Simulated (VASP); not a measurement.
# Lattice vibrations of MnS, part 3 of 4

Wanted: whether MnS is dynamically stable, and its vibrational spectrum. The start is a computed cell from the Materials Project.

VASP 6.6.1, plane waves and PAW; the level of theory is named at each step.

So far. Step 2 (Relax the host): The run ended after 6 ionic steps, 0.085 eV below its first step, once forces and stress met EDIFFG = -0.02. Step 3 (Relax the host again, on a new basis): The run ended after 6 ionic steps, 0.008 eV below its first step, once forces and stress met EDIFFG = -0.02.

## 4. Tight relaxation

Level of this step: PBEsol, spin-polarised from a ferromagnetic start (one magnetic atom a cell); plane waves and PAW (Mn, S) (VASP).

Force constants are second derivatives, so residual forces and stress must first be far smaller than in an ordinary relaxation. Smearing, mesh and cutoff differ from the relaxation before, which can move the cell too.

INCAR

```
SYSTEM = MnS
PREC = Accurate
ENCUT = 350
EDIFF = 1E-08
NELM = 120
ISMEAR = 1
SIGMA = 0.2
LREAL = .FALSE.
ALGO = Fast
GGA = PS
NBANDS = 16
ISPIN = 2
MAGMOM = 4 0
LASPH = .TRUE.
LMAXMIX = 4
LORBIT = 11
LWAVE = .FALSE.
LCHARG = .FALSE.
KPAR = 4
IBRION = 1
NSW = 30
ISIF = 3
EDIFFG = -0.002
POTIM = 0.4
```

POSCAR

```
MnS
1.0
    1.7464767422      1.0083288173      2.8497446986
   -1.7464767422      1.0083288173      2.8497446986
    0.0000000000     -2.0166576345      2.8497446986
Mn S
1 1
Direct
    0.0000000000      0.0000000000      0.0000000000
    0.5000000000      0.5000000000      0.5000000000
```

KPOINTS

```
Automatic mesh
0
Gamma
12 12 12
0 0 0
```

The projector-augmented-wave data sets are Mn and S (PBE family, release 64).

Command:

```console
$ mpirun -np 4 vasp_std
```

The program printed:

```text
[... set-up lines as in an earlier step ...]
 entering main loop
       N       E                     dE             d eps       ncg     rms          rms(c)
DAV:   1     0.410466133872E+02    0.41047E+02   -0.43889E+03 12976   0.593E+02
DAV:   2    -0.133630522141E+02   -0.54410E+02   -0.46204E+02 13688   0.145E+02
DAV:   3    -0.161613044714E+02   -0.27983E+01   -0.27539E+01 15848   0.374E+01
DAV:   4    -0.162185178728E+02   -0.57213E-01   -0.57188E-01 14168   0.512E+00
DAV:   5    -0.162206407370E+02   -0.21229E-02   -0.21228E-02 17128   0.108E+00    0.131E+01
RMM:   6    -0.153948546848E+02    0.82579E+00   -0.49321E+00 12096   0.246E+01    0.158E+01
RMM:   7    -0.149521852719E+02    0.44267E+00   -0.72149E-01 12106   0.106E+01    0.748E+00
RMM:   8    -0.149749411760E+02   -0.22756E-01   -0.11356E-01 12360   0.195E+00    0.382E+00
RMM:   9    -0.149674275605E+02    0.75136E-02   -0.34453E-02 12455   0.110E+00    0.111E+00
RMM:  10    -0.149717763357E+02   -0.43488E-02   -0.43911E-03 12928   0.665E-01    0.324E-01
RMM:  11    -0.149721184208E+02   -0.34209E-03   -0.15492E-03 12770   0.271E-01    0.165E-01
RMM:  12    -0.149721594149E+02   -0.40994E-04   -0.34042E-04 13230   0.144E-01    0.131E-01
RMM:  13    -0.149721660974E+02   -0.66825E-05   -0.83104E-05 13154   0.642E-02    0.720E-02
RMM:  14    -0.149721721339E+02   -0.60365E-05   -0.25027E-05 12790   0.363E-02    0.324E-02
RMM:  15    -0.149721758147E+02   -0.36808E-05   -0.47654E-06 13051   0.176E-02    0.900E-03
RMM:  16    -0.149721761064E+02   -0.29167E-06   -0.10871E-06 13762   0.699E-03    0.160E-03
RMM:  17    -0.149721761225E+02   -0.16156E-07   -0.13462E-07 12478   0.229E-03    0.126E-03
RMM:  18    -0.149721761117E+02    0.10774E-07   -0.18992E-08 10242   0.118E-03    0.457E-04
RMM:  19    -0.149721761130E+02   -0.12028E-08   -0.51965E-09  9507   0.763E-04
   1 F= -.14972176E+02 E0= -.14971806E+02  d E =-.149722E+02  mag=     4.1684
 BRION: g(F)=  0.150E-59 g(S)=  0.167E-02
 bond charge predicted
       N       E                     dE             d eps       ncg     rms          rms(c)
DAV:   1    -0.149785596403E+02   -0.63835E-02   -0.12460E-01 15600   0.523E+00    0.841E-01
RMM:   2    -0.149737064486E+02    0.48532E-02   -0.62275E-03 12216   0.992E-01    0.686E-01
RMM:   3    -0.149734490493E+02    0.25740E-03   -0.23511E-03 12185   0.291E-01    0.207E-01
RMM:   4    -0.149732959471E+02    0.15310E-03   -0.11023E-03 12967   0.237E-01    0.129E-01
RMM:   5    -0.149732958484E+02    0.98642E-07   -0.17493E-04 13176   0.932E-02    0.892E-02
RMM:   6    -0.149732821129E+02    0.13735E-04   -0.28803E-05 12817   0.402E-02    0.366E-02
RMM:   7    -0.149732776023E+02    0.45106E-05   -0.66441E-06 12799   0.235E-02    0.134E-02
RMM:   8    -0.149732768918E+02    0.71053E-06   -0.31157E-06 13145   0.103E-02    0.522E-03
RMM:   9    -0.149732769453E+02   -0.53459E-07   -0.49256E-07 13557   0.510E-03    0.372E-03
RMM:  10    -0.149732769541E+02   -0.88429E-08   -0.60317E-08 11482   0.155E-03
   2 F= -.14973277E+02 E0= -.14973185E+02  d E =-.110084E-02  mag=     4.2082
[...]
3 F= -.14973378E+02 E0= -.14973415E+02  d E =-.101044E-03  mag=     4.2243
 BRION: g(F)=  0.375E-63 g(S)=  0.487E-05 retain N=  1 mean eig= 1.32
 eig:   1.323
 bond charge predicted
       N       E                     dE             d eps       ncg     rms          rms(c)
DAV:   1    -0.149734031054E+02   -0.25112E-04   -0.51842E-04 15840   0.334E-01    0.531E-02
RMM:   2    -0.149733829525E+02    0.20153E-04   -0.25701E-05 12216   0.636E-02    0.438E-02
RMM:   3    -0.149733818619E+02    0.10906E-05   -0.96056E-06 12200   0.186E-02    0.133E-02
RMM:   4    -0.149733813895E+02    0.47237E-06   -0.43739E-06 13002   0.149E-02    0.821E-03
RMM:   5    -0.149733814833E+02   -0.93823E-07   -0.66282E-07 13068   0.587E-03    0.566E-03
RMM:   6    -0.149733816333E+02   -0.15003E-06   -0.11239E-07 12376   0.253E-03    0.216E-03
RMM:   7    -0.149733816800E+02   -0.46702E-07   -0.27564E-08 10756   0.164E-03    0.836E-04
RMM:   8    -0.149733816858E+02   -0.57898E-08   -0.11612E-08  9303   0.847E-04
   4 F= -.14973382E+02 E0= -.14973402E+02  d E =-.368800E-05  mag=     4.2222
 BRION: g(F)=  0.154E-59 g(S)=  0.240E-06 retain N=  1 mean eig= 1.25
 eig:   1.252
 reached required accuracy - stopping structural energy minimisation
```

Run time: 37 s. Hardware: 4 MPI ranks of Intel Xeon 6975P-C (Granite Rapids), shared host; peak memory 0.78 GiB.

OUTCAR, selected parts (step 4):

```text
  LATTYP: Found a trigonal (rhomboedric) cell.
 ALAT       =     3.4911248706
 COS(alpha) =     0.4994760735

The static configuration has the point symmetry D_3d.

 Found    189 irreducible k-points:

   k-points           NKPTS =    189   k-points in BZ     NKDIM =    189   number of bands    NBANDS=     16

   ENCUT  =  350.0 eV  25.72 Ry    5.07 a.u.   5.33  5.33  5.33*2*pi/ulx,y,z

   NELECT =      13.0000    total number of electrons

 E-fermi :   6.9968

 spin component 1
 k-point     1 :       0.0000    0.0000    0.0000
  band No.  band energies     occupation
    ...
      5       3.7265      1.00000
      6       3.7265      1.00000
      7       5.0027      1.00000
      8       5.0027      1.00000
      9       5.0055      1.00000
     10       9.8866     -0.00000
     11      15.9416      0.00000
     12      15.9416      0.00000
     13      15.9458      0.00000
     14      17.7201      0.00000
    ...

 k-point     2 :       0.0833   -0.0000    0.0000
  band No.  band energies     occupation
    ...
      5       3.6831      1.00000
      6       3.6836      1.00000
      7       4.7716      1.00000
      8       5.3819      1.00000
      9       5.3837      1.00000
     10      10.3545     -0.00000
     11      15.2230      0.00000
     12      15.9287      0.00000
     13      15.9325      0.00000
     14      18.3904      0.00000
    ...

 k-point     3 :       0.1667   -0.0000    0.0000
  band No.  band energies     occupation
    ...
      5       3.8055      1.00000
      6       3.8060      1.00000
      7       4.5672      1.00000
      8       6.0714      1.00000
      9       6.0726      1.00000
     10      11.1734      0.00000
     11      14.4467      0.00000
     12      15.5512      0.00000
     13      15.5548      0.00000
     14      17.6143      0.00000
    ...

 k-point     4 :       0.2500   -0.0000   -0.0000
  band No.  band energies     occupation
    ...
      5       3.9847      1.00000
      6       3.9852      1.00000
      7       4.5712      1.00000
      8       6.7786      1.03218
      9       6.7794      1.03198
     10      11.2420      0.00000
     11      14.5589      0.00000
     12      14.5617      0.00000
     13      14.7661      0.00000
     14      17.8867      0.00000
    ...

  Total       -0.0021608     -0.0021608      0.0017565      0.0000000      0.0000000      0.0000000
  in kB       -0.1133929     -0.1133929      0.0921785      0.0000000      0.0000000      0.0000000
  external PRESSURE =      -0.0448691 kB  Pullay stress =       0.0000000 kB

  energy-cutoff  :      350.00
  volume of cell :       30.53
      direct lattice vectors                 reciprocal lattice vectors
     1.754273017  1.012829999  2.863881329     0.285018350  0.164555421  0.116392160
    -1.754273017  1.012829999  2.863881329    -0.285018350  0.164555421  0.116392160
     0.000000000 -2.025659997  2.863881329     0.000000000 -0.329110842  0.116392160

 POSITION                                       TOTAL-FORCE (eV/Angst)
 -----------------------------------------------------------------------------------
     -0.00000      0.00000     -0.00000         0.000000     -0.000000     -0.000000
      0.00000      0.00000      4.29582         0.000000      0.000000      0.000000
 -----------------------------------------------------------------------------------
    total drift:                               -0.000000     -0.000000     -0.000000

  FREE ENERGIE OF THE ION-ELECTRON SYSTEM (eV)
  ---------------------------------------------------
  free  energy   TOTEN  =       -14.9733816858 eV

  energy  without entropy=      -14.9734415192  energy(sigma->0) =      -14.97340163

 total charge
# of ion       s       p       d       tot
------------------------------------------
    1        0.251   0.270   4.990   5.511
    2        1.323   2.394   0.000   3.717
--------------------------------------------------
tot          1.575   2.664   4.990   9.228

 magnetization (x)
# of ion       s       p       d       tot
------------------------------------------
    1        0.055   0.043   3.761   3.859
    2        0.027   0.043   0.000   0.070
--------------------------------------------------
tot          0.081   0.087   3.761   3.929

[... 3 parts as in an earlier step ...]

[... 11 further parts left out ...]
```

CONTCAR:

```
MnS
   1.00000000000000
     1.7542730168529894    1.0128299985702174    2.8638813292683367
    -1.7542730168529894    1.0128299985702174    2.8638813292683367
     0.0000000000000000   -2.0256599970394915    2.8638813292681604
  Mn              S
     1     1
Direct
    -0.0000000000000000    0.0000000000000000   -0.0000000000000000
     0.5000000000000000    0.5000000000000000    0.5000000000000000
```

Relaxation path:

| step | energy less that of the first step (eV) | largest force (eV/Å) | pressure (GPa) | volume (Å³) |
| --- | --- | --- | --- | --- |
| 1 | 0.0000 | 0.0000 | 0.90 | 30.11 |
| 2 | -0.0011 | 0.0000 | 0.29 | 30.41 |
| 3 | -0.0012 | 0.0000 | -0.05 | 30.55 |
| 4 | -0.0012 | 0.0000 | 0.00 | 30.53 |

| conventional cell, symmetrised | before | after | change |
| --- | --- | --- | --- |
| a (Å) | 4.938 | 4.961 | +0.5 % |
| b (Å) | 4.938 | 4.961 | +0.5 % |
| c (Å) | 4.938 | 4.961 | +0.5 % |
| volume (Å³/atom) | 15.06 | 15.27 | +1.4 % |

The relaxed structure:

```
Mn S
1.0
     1.75427    1.01283    2.86388
    -1.75427    1.01283    2.86388
     0.00000   -2.02566    2.86388
Mn S
1 1
Direct
  0.00000 0.00000 0.00000
  0.50000 0.50000 0.50000
```

Numbers from this step:

```yaml
electronic_cycles: 47
fermi_energy: 6.997 eV
pressure: -0.004487 GPa
moment_of_the_cell_from_the_last_line_of_the_log: 4.222 μB
```

Spin moment in the PAW sphere by atom:

| atom | spin moment in the PAW sphere (μB) |
| --- | --- |
| Mn1 | 3.86 |
| S2 | 0.07 |

The run ended after 4 ionic steps, 0.001 eV below its first step, once forces and stress met EDIFFG = -0.002.

## 5. Force constants in the supercell

This step: PBEsol, spin-polarised from a ferromagnetic start; plane waves and PAW (Mn, S) (VASP 6.6.1).

System of this step: MnS. The cell holds 54 atoms: 27 Mn and 27 S. Its edges and angles: a = 10.524 Å, b = 10.524 Å, c = 10.524 Å, α = 60.0°, β = 60.0°, γ = 60.0°. It derives from MnS.

Each independent atom is moved by 0.015 Å both ways; the forces give the force constants out to half the supercell.

INCAR

```
SYSTEM = MnS
PREC = Accurate
ENCUT = 350
EDIFF = 1E-07
NELM = 120
ISMEAR = 1
SIGMA = 0.2
LREAL = Auto
ALGO = Fast
GGA = PS
NBANDS = 279
ISPIN = 2
MAGMOM = 4 4 4 4 4 4 4 4 4 4 4 4 4 4 4 4 4 4 4 4 4 4 4 4 4 4 4 0 0 0 0 0 0 0 0 0 0 0 0 0 0 0 0 0 0 0 0 0 0 0 0 0 0 0
LASPH = .TRUE.
LMAXMIX = 4
LWAVE = .FALSE.
LCHARG = .FALSE.
KPAR = 4
IBRION = 6
NSW = 1
NFREE = 2
POTIM = 0.015
ISIF = 0
ADDGRID = .TRUE.
```

POSCAR

```
MnS
1.0
    5.2628190507      3.0384899958      8.5916439879
   -5.2628190507      3.0384899958      8.5916439879
    0.0000000000     -6.0769799910      8.5916439879
Mn S
27 27
Direct
    0.0000000000      0.0000000000      0.0000000000
    0.0000000000      0.0000000000      0.3333333333
    0.0000000000      0.0000000000      0.6666666667
    0.0000000000      0.3333333333      0.0000000000
    0.0000000000      0.3333333333      0.3333333333
    0.0000000000      0.3333333333      0.6666666667
    0.0000000000      0.6666666667      0.0000000000
    0.0000000000      0.6666666667      0.3333333333
    0.0000000000      0.6666666667      0.6666666667
    0.3333333333      0.0000000000      0.0000000000
    0.3333333333      0.0000000000      0.3333333333
    0.3333333333      0.0000000000      0.6666666667
    0.3333333333      0.3333333333      0.0000000000
    0.3333333333      0.3333333333      0.3333333333
    0.3333333333      0.3333333333      0.6666666667
    0.3333333333      0.6666666667      0.0000000000
    0.3333333333      0.6666666667      0.3333333333
    0.3333333333      0.6666666667      0.6666666667
    0.6666666667      0.0000000000      0.0000000000
    0.6666666667      0.0000000000      0.3333333333
    0.6666666667      0.0000000000      0.6666666667
    0.6666666667      0.3333333333      0.0000000000
    0.6666666667      0.3333333333      0.3333333333
    0.6666666667      0.3333333333      0.6666666667
    0.6666666667      0.6666666667      0.0000000000
    0.6666666667      0.6666666667      0.3333333333
    0.6666666667      0.6666666667      0.6666666667
    0.1666666667      0.1666666667      0.1666666667
    0.1666666667      0.1666666667      0.5000000000
    0.1666666667      0.1666666667      0.8333333333
    0.1666666667      0.5000000000      0.1666666667
    0.1666666667      0.5000000000      0.5000000000
    0.1666666667      0.5000000000      0.8333333333
    0.1666666667      0.8333333333      0.1666666667
    0.1666666667      0.8333333333      0.5000000000
    0.1666666667      0.8333333333      0.8333333333
    0.5000000000      0.1666666667      0.1666666667
    0.5000000000      0.1666666667      0.5000000000
    0.5000000000      0.1666666667      0.8333333333
    0.5000000000      0.5000000000      0.1666666667
    0.5000000000      0.5000000000      0.5000000000
    0.5000000000      0.5000000000      0.8333333333
    0.5000000000      0.8333333333      0.1666666667
    0.5000000000      0.8333333333      0.5000000000
    0.5000000000      0.8333333333      0.8333333333
    0.8333333333      0.1666666667      0.1666666667
    0.8333333333      0.1666666667      0.5000000000
    0.8333333333      0.1666666667      0.8333333333
    0.8333333333      0.5000000000      0.1666666667
    0.8333333333      0.5000000000      0.5000000000
    0.8333333333      0.5000000000      0.8333333333
    0.8333333333      0.8333333333      0.1666666667
    0.8333333333      0.8333333333      0.5000000000
    0.8333333333      0.8333333333      0.8333333333
```

KPOINTS

```
Automatic mesh
0
Gamma
4 4 4
0 0 0
```

Command:

```console
$ mpirun -np 4 vasp_std
```

The program printed:

```text
[banner, memory and clock lines left out]
running    4 mpi-ranks, on    1 nodes
 distrk:  each k-point on    1 cores,    4 groups
 distr:  one band on    1 cores,    1 groups

 POSCAR found type information on POSCAR MnS
 POSCAR found :  2 types and      54 ions
 [... a notice as in an earlier step ...]

 LDA part: xc-table for (Slater+PW92), standard interpolation
 POSCAR, INCAR and KPOINTS ok, starting setup
 FFT: planning ... GRIDC
 FFT: planning ... GRID_SOFT
 FFT: planning ... GRID
 WAVECAR not read
 entering main loop
       N       E                     dE             d eps       ncg     rms          rms(c)
DAV:   1     0.311181809248E+04    0.31118E+04   -0.10138E+05 14532   0.981E+02
DAV:   2     0.882400291682E+02   -0.30236E+04   -0.28565E+04 14508   0.327E+02
DAV:   3    -0.386041612872E+03   -0.47428E+03   -0.41407E+03 19186   0.132E+02
DAV:   4    -0.436475940147E+03   -0.50434E+02   -0.48272E+02 22760   0.525E+01
DAV:   5    -0.437828821784E+03   -0.13529E+01   -0.13400E+01 22536   0.120E+01    0.677E+01
RMM:   6    -0.403897586986E+03    0.33931E+02   -0.29794E+02 14703   0.550E+01    0.840E+01
RMM:   7    -0.403569092745E+03    0.32849E+00   -0.68906E+01 15733   0.214E+01    0.365E+01
RMM:   8    -0.404021200048E+03   -0.45211E+00   -0.18713E+01 16800   0.849E+00    0.216E+01
RMM:   9    -0.404155559157E+03   -0.13436E+00   -0.42338E+00 15205   0.494E+00    0.588E+00
RMM:  10    -0.404279041742E+03   -0.12348E+00   -0.12477E+00 17176   0.236E+00    0.242E+00
RMM:  11    -0.404319276482E+03   -0.40235E-01   -0.45970E-01 15685   0.128E+00    0.108E+00
RMM:  12    -0.404318828220E+03    0.44826E-03   -0.77312E-02 17732   0.582E-01    0.858E-01
RMM:  13    -0.404318243719E+03    0.58450E-03   -0.10762E-02 16305   0.202E-01    0.421E-01
RMM:  14    -0.404318682482E+03   -0.43876E-03   -0.31630E-03 16468   0.922E-02    0.164E-01
RMM:  15    -0.404318700021E+03   -0.17539E-04   -0.68622E-04 18094   0.451E-02    0.711E-02
RMM:  16    -0.404318692971E+03    0.70497E-05   -0.99526E-05 15752   0.276E-02    0.252E-02
RMM:  17    -0.404318698329E+03   -0.53581E-05   -0.36566E-05 15966   0.893E-03    0.909E-03
RMM:  18    -0.404318698041E+03    0.28782E-06   -0.65856E-06 16907   0.585E-03    0.817E-03
RMM:  19    -0.404318697995E+03    0.46039E-07   -0.17069E-06 14344   0.198E-03    0.431E-03
RMM:  20    -0.404318697997E+03   -0.18299E-08   -0.27201E-07 11390   0.121E-03
   1 F= -.40431870E+03 E0= -.40431925E+03  d E =0.166241E-02  mag=   113.9980
 Found     4 degrees of freedom:
 Finite differences POTIM= 0.01500 DOF=   4
 bond charge predicted
       N       E                     dE             d eps       ncg     rms          rms(c)
DAV:   1    -0.404308759598E+03    0.99384E-02   -0.72434E-01 28688   0.115E+00    0.815E-01
RMM:   2    -0.404316250696E+03   -0.74911E-02   -0.11533E-02 29475   0.276E-01    0.472E-01
RMM:   3    -0.404318228257E+03   -0.19776E-02   -0.20978E-03 27975   0.114E-01    0.218E-01
RMM:   4    -0.404318143340E+03    0.84917E-04   -0.77755E-04 28434   0.847E-02    0.101E-01
RMM:   5    -0.404318150455E+03   -0.71146E-05   -0.44898E-04 32750   0.377E-02    0.419E-02
RMM:   6    -0.404318147764E+03    0.26908E-05   -0.52073E-05 34056   0.128E-02    0.339E-02
RMM:   7    -0.404318138800E+03    0.89640E-05   -0.15920E-05 29954   0.869E-03    0.221E-02
RMM:   8    -0.404318136799E+03    0.20007E-05   -0.15054E-05 32760   0.676E-03    0.885E-03
RMM:   9    -0.404318137234E+03   -0.43479E-06   -0.32908E-06 30615   0.339E-03    0.802E-03
RMM:  10    -0.404318137016E+03    0.21781E-06   -0.46515E-07 22292   0.191E-03    0.375E-03
RMM:  11    -0.404318136955E+03    0.61449E-07   -0.19341E-07 19619   0.101E-03
   2 F= -.40431814E+03 E0= -.40431869E+03  d E =0.166285E-02  mag=   113.9979
[...]
3 F= -.40431814E+03 E0= -.40431869E+03  d E =0.166332E-02  mag=   113.9978
[...]
4 F= -.40431814E+03 E0= -.40431869E+03  d E =0.166235E-02  mag=   113.9979
[...]
5 F= -.40431814E+03 E0= -.40431869E+03  d E =0.166365E-02  mag=   113.9979
[...]
6 F= -.40431796E+03 E0= -.40431851E+03  d E =0.165182E-02  mag=   113.9978
[...]
7 F= -.40431796E+03 E0= -.40431851E+03  d E =0.165182E-02  mag=   113.9978
[...]
8 F= -.40431796E+03 E0= -.40431851E+03  d E =0.165190E-02  mag=   113.9978
 Finite differences progress:
  Degree of freedom:   4/  4
  Displacement:        1/  2
  Total:               7/  8
 bond charge predicted
       N       E                     dE             d eps       ncg     rms          rms(c)
DAV:   1    -0.404311600808E+03    0.63565E-02   -0.87113E-01 14847   0.114E+00    0.437E-01
RMM:   2    -0.404315886667E+03   -0.42859E-02   -0.45416E-02 15306   0.681E-01    0.266E-01
RMM:   3    -0.404318505184E+03   -0.26185E-02   -0.22373E-02 16581   0.292E-01    0.423E-01
RMM:   4    -0.404318105771E+03    0.39941E-03   -0.38198E-03 16538   0.139E-01    0.155E-01
RMM:   5    -0.404318075641E+03    0.30130E-04   -0.53947E-04 17731   0.390E-02    0.126E-01
RMM:   6    -0.404318016691E+03    0.58951E-04   -0.78291E-05 15423   0.232E-02    0.104E-01
RMM:   7    -0.404317979501E+03    0.37189E-04   -0.44515E-04 17161   0.307E-02    0.415E-02
RMM:   8    -0.404318003915E+03   -0.24413E-04   -0.10271E-04 18484   0.153E-02    0.452E-02
RMM:   9    -0.404317988579E+03    0.15335E-04   -0.73478E-06 15393   0.584E-03    0.369E-02
RMM:  10    -0.404317973804E+03    0.14775E-04   -0.22031E-05 16361   0.676E-03    0.231E-02
RMM:  11    -0.404317970698E+03    0.31065E-05   -0.50616E-05 18092   0.914E-03    0.811E-03
RMM:  12    -0.404317969961E+03    0.73653E-06   -0.28963E-06 14578   0.401E-03    0.452E-03
RMM:  13    -0.404317969518E+03    0.44287E-06   -0.14412E-06 14795   0.224E-03    0.328E-03
RMM:  14    -0.404317969548E+03   -0.30079E-07   -0.45776E-07 12304   0.117E-03
   9 F= -.40431797E+03 E0= -.40431852E+03  d E =0.165179E-02  mag=   113.9978
 Finite differences progress:
  Degree of freedom:   4/  4
  Displacement:        2/  2
  Total:               8/  8
```

Wall time 2.7 h (4 MPI ranks); peak memory 24 GiB; 11 h of CPU time.

[end of part 3 of 4]

[Lines on the potential files, build, host, timing and source positions are cut from VASP's logs without a mark.]

[Logs are printed without paths, hosts, clocks, repeated set-up lines and the standing remarks that a program may print on its own settings, such as how far it seeks lower states.]

[Hosts, paths, dates, database ids (printed as entryN), source tags and the programs' standing remarks are cut or masked in the printed files.]

[Runs that stopped without an error message from VASP are left out.]
